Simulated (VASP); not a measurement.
# BeNi (Pm-3m) in VASP: further runs, part 2 of 3

VASP 6.6.1.

### Step 3. Vibrations by perturbation theory, PBEsol

This run uses another cell than the first one, of 8.62 Å³/atom.

INCAR

```
PREC     = Accurate       # precision mode
ENCUT    = 520            # plane-wave cutoff, eV
EDIFF    = 1E-8           # SCF threshold, eV
ISMEAR   = -1             # smearing method
SIGMA    = 0.05           # smearing width, eV
LREAL    = False          # projectors in reciprocal space
LASPH    = True           # aspherical terms in the spheres
NELM     = 100            # most SCF steps
ALGO     = Normal         # electronic algorithm
ISIF     = 2              # what is computed and relaxed
LWAVE    = False          # write WAVECAR
LCHARG   = False          # write CHGCAR
GGA      = PS             # functional
IBRION   = 8              # ionic algorithm
NSW      = 1              # ionic steps
```

KPOINTS

```
regular mesh
0
Gamma
  16 16 16
```

POSCAR

```
BeNi
1.0
    2.5833028501      0.0000000000      0.0000000000
    0.0000000000      2.5833028501      0.0000000000
    0.0000000000      0.0000000000      2.5833028501
Be Ni
1 1
Direct
    0.0000000000      0.0000000000      0.0000000000
    0.5000000000      0.5000000000      0.5000000000
```

Potentials or basis: VASP PAW PBE potentials, release 64 (Be, Ni).

On the command line:

```
$ cat potpaw_PBE.64/Be/POTCAR potpaw_PBE.64/Ni/POTCAR > POTCAR
$ mpirun -np 1 vasp_std > vasp.out
```

OUTCAR:

```text
PREC = Accurate
   ENCUT = 520
   EDIFF = 1E-8
   ISMEAR = -1
   LREAL = False
   LASPH = True
   NELM = 100
   ISIF = 2
   GGA = PS
   IBRION = 8
   NSW = 1

 ion  position               nearest neighbor table
   1  0.000  0.000  0.000-   2 2.24   2 2.24   2 2.24   2 2.24   2 2.24   2 2.24   2 2.24   2 2.24

   2  0.500  0.500  0.500-   1 2.24   1 2.24   1 2.24   1 2.24   1 2.24   1 2.24   1 2.24   1 2.24

  LATTYP: Found a simple cubic cell.
 ALAT       =     2.5833028501

  Lattice vectors:

 A1 = (   2.5833028501,   0.0000000000,   0.0000000000)
 A2 = (   0.0000000000,   2.5833028501,   0.0000000000)
 A3 = (   0.0000000000,   0.0000000000,   2.5833028501)

Analysis of symmetry for initial positions (statically):
=====================================================================
 Subroutine PRICEL returns:
 Original cell was already a primitive cell.

 Routine SETGRP: Setting up the symmetry group for a
 simple cubic supercell.

 Subroutine GETGRP returns: Found 48 space group operations
 (whereof 48 operations were pure point group operations)
 out of a pool of 48 trial point group operations.

The static configuration has the point symmetry O_h .

Analysis of symmetry for dynamics (positions and initial velocities):
=====================================================================
 Subroutine PRICEL returns:
 Original cell was already a primitive cell.

 Routine SETGRP: Setting up the symmetry group for a
 simple cubic supercell.

 Subroutine GETGRP returns: Found 48 space group operations
 (whereof 48 operations were pure point group operations)
 out of a pool of 48 trial point group operations.

The dynamic configuration has the point symmetry O_h .

 Subroutine INISYM returns: Found 48 space group operations
 (whereof 48 operations are pure point group operations),
 and found     1 'primitive' translations

----------------------------------------------------------------------------------------

                                     Primitive cell

  volume of cell :      17.2396

  direct lattice vectors                    reciprocal lattice vectors
     2.583302850  0.000000000  0.000000000     0.387101342  0.000000000  0.000000000
     0.000000000  2.583302850  0.000000000     0.000000000  0.387101342  0.000000000
     0.000000000  0.000000000  2.583302850     0.000000000  0.000000000  0.387101342

  length of vectors
     2.583302850  2.583302850  2.583302850     0.387101342  0.387101342  0.387101342

  position of ions in fractional coordinates (direct lattice)
     0.000000000  0.000000000  0.000000000
     0.500000000  0.500000000  0.500000000

  ion indices of the primitive-cell ions
   primitive index   ion index
                 1           1
                 2           2

[... 427 lines left out ...]
 k-point    24 :       0.5000    0.1250    0.0000
  band No.  band energies     occupation
      1       2.6871      2.00000
      2       4.2314      2.00000
      3       6.0784      2.00000
      4       6.8777      2.00000
      5       6.8799      2.00000
      6       7.8447      2.00000
      7       9.2018      1.16186
      8      19.1861      0.00000
      9      21.0354      0.00000
     10      22.5943      0.00000

 [... further k-points ...]

------------------------ aborting loop because EDIFF is reached ----------------------------------------

  FORCE on cell =-STRESS in cart. coord.  units (eV):
  Direction    XX          YY          ZZ          XY          YZ          ZX
  --------------------------------------------------------------------------------------
  -------------------------------------------------------------------------------------
  Total        0.0281807      0.0281807      0.0281807      0.0000000      0.0000000     -0.0000000
  in kB        2.6190092      2.6190092      2.6190092      0.0000000      0.0000000     -0.0000000
  external PRESSURE =       2.6190092 kB  Pullay stress =       0.0000000 kB

 VOLUME and BASIS-vectors are now :
 -----------------------------------------------------------------------------
  energy-cutoff  :      520.00
  volume of cell :       17.24
      direct lattice vectors                 reciprocal lattice vectors
     2.583302850  0.000000000  0.000000000     0.387101342  0.000000000  0.000000000
     0.000000000  2.583302850  0.000000000     0.000000000  0.387101342  0.000000000
     0.000000000  0.000000000  2.583302850     0.000000000  0.000000000  0.387101342

 POSITION                                       TOTAL-FORCE (eV/Angst)
 -----------------------------------------------------------------------------------
      0.00000      0.00000      0.00000         0.000000      0.000000      0.000000
      1.29165      1.29165      1.29165         0.000000      0.000000      0.000000
 -----------------------------------------------------------------------------------
    total drift:                               -0.000000      0.000000     -0.000000

  FREE ENERGIE OF THE ION-ELECTRON SYSTEM (eV)
  ---------------------------------------------------
  free  energy   TOTEN  =       -11.1201253638 eV

  energy  without entropy=      -11.1121698764  energy(sigma->0) =      -11.11614762

[... ionic steps 2 to 3 ...]

--------------------------------------- Ionic step        4  -------------------------------------------

------------------------ aborting loop because EDIFF is reached ----------------------------------------

[... ionic steps 5 to 6 ...]

--------------------------------------- Ionic step        7  -------------------------------------------

 Free energy of the ion-electron system (eV)
  ---------------------------------------------------
  ---------------------------------------------------
  free energy    TOTEN  =        -0.18128936 eV

  energy without entropy =       -0.18128936

------------------------ aborting loop because EDIFF is reached ----------------------------------------

 INTERNAL STRAIN TENSOR  FOR ION    2  DIRECTION 1   (eV/Angst):
 -----------------------------------------------------------------------------
     0.02973  0.00000  0.00000
     0.00000  0.00491  0.00000
     0.00000  0.00000  0.00491

 INTERNAL STRAIN TENSOR FOR ION    2 for displacements in x,y,z  (eV/Angst):
          X           Y           Z          XY          YZ          ZX
  --------------------------------------------------------------------------------
  x     0.00000     0.00000     0.00000     0.00000     0.00000     0.00000
  y     0.00000     0.00000     0.00000     0.00000     0.00000     0.00000
  z     0.00000     0.00000     0.00000     0.00000     0.00000     0.00000

 SECOND DERIVATIVES (NOT SYMMETRIZED)
 ------------------------------------
               1X          1Y          1Z          2X          2Y          2Z
  1X    -7.197740    0.000000   -0.000000    7.197740   -0.000000    0.000000
  1Y     0.000000   -7.197740    0.000000   -0.000000    7.197740   -0.000000
  1Z     0.000000    0.000000   -7.197740   -0.000000   -0.000000    7.197740
  2X     7.237775   -0.000000    0.000000   -7.237775    0.000000   -0.000000
  2Y    -0.000000    7.237775    0.000000    0.000000   -7.237775    0.000000
  2Z     0.000000    0.000000    7.237775    0.000000   -0.000000   -7.237775

 Eigenvectors and eigenvalues of the dynamical matrix
 ----------------------------------------------------

   1 f  =   15.010562 THz    94.314140 2PiTHz  500.698440 cm-1    62.078667 meV
             X         Y         Z           dx          dy          dz
      0.000000  0.000000  0.000000     0.930716    0.000000   -0.000000
      1.291651  1.291651  1.291651    -0.365743   -0.000000    0.000000
[... 21 lines left out ...]
   6 f/i=    0.014171 THz     0.089038 2PiTHz    0.472690 cm-1     0.058606 meV
             X         Y         Z           dx          dy          dz
      0.000000  0.000000  0.000000    -0.047638   -0.260849    0.251904
      1.291651  1.291651  1.291651    -0.121226   -0.663791    0.641029

--------------------------------------------------------------------------------------------------------

 ELASTIC MODULI CONTR FROM IONIC RELAXATION (kBar)
 Direction    XX          YY          ZZ          XY          YZ          ZX
 --------------------------------------------------------------------------------
 XX           0.0000      0.0000      0.0000      0.0000      0.0000      0.0000
 YY           0.0000      0.0000      0.0000      0.0000      0.0000      0.0000
 ZZ           0.0000      0.0000      0.0000      0.0000      0.0000      0.0000
 XY           0.0000      0.0000      0.0000      0.0000      0.0000      0.0000
 YZ           0.0000      0.0000      0.0000      0.0000      0.0000      0.0000
 ZX           0.0000      0.0000      0.0000      0.0000      0.0000      0.0000
 --------------------------------------------------------------------------------
```

It took 4.5 min on 1 thread of Intel Xeon 8259CL, shared host; peak memory 0.31 GiB.

Results:

- Highest phonon frequency at Γ: 501 cm⁻¹

Phonon frequencies in cm⁻¹ (negative: imaginary):
```csv
q point,frequencies
"(0.000, 0.000, 0.000)",0 0 0 501 501 501
```

Caveat: the PAW data sets were made with another functional, which shifts forces and pressure a little. Spin polarisation is off, so any magnetic state and its effect on volume and gap are missing.

(Part 2 of 3 ends here.)
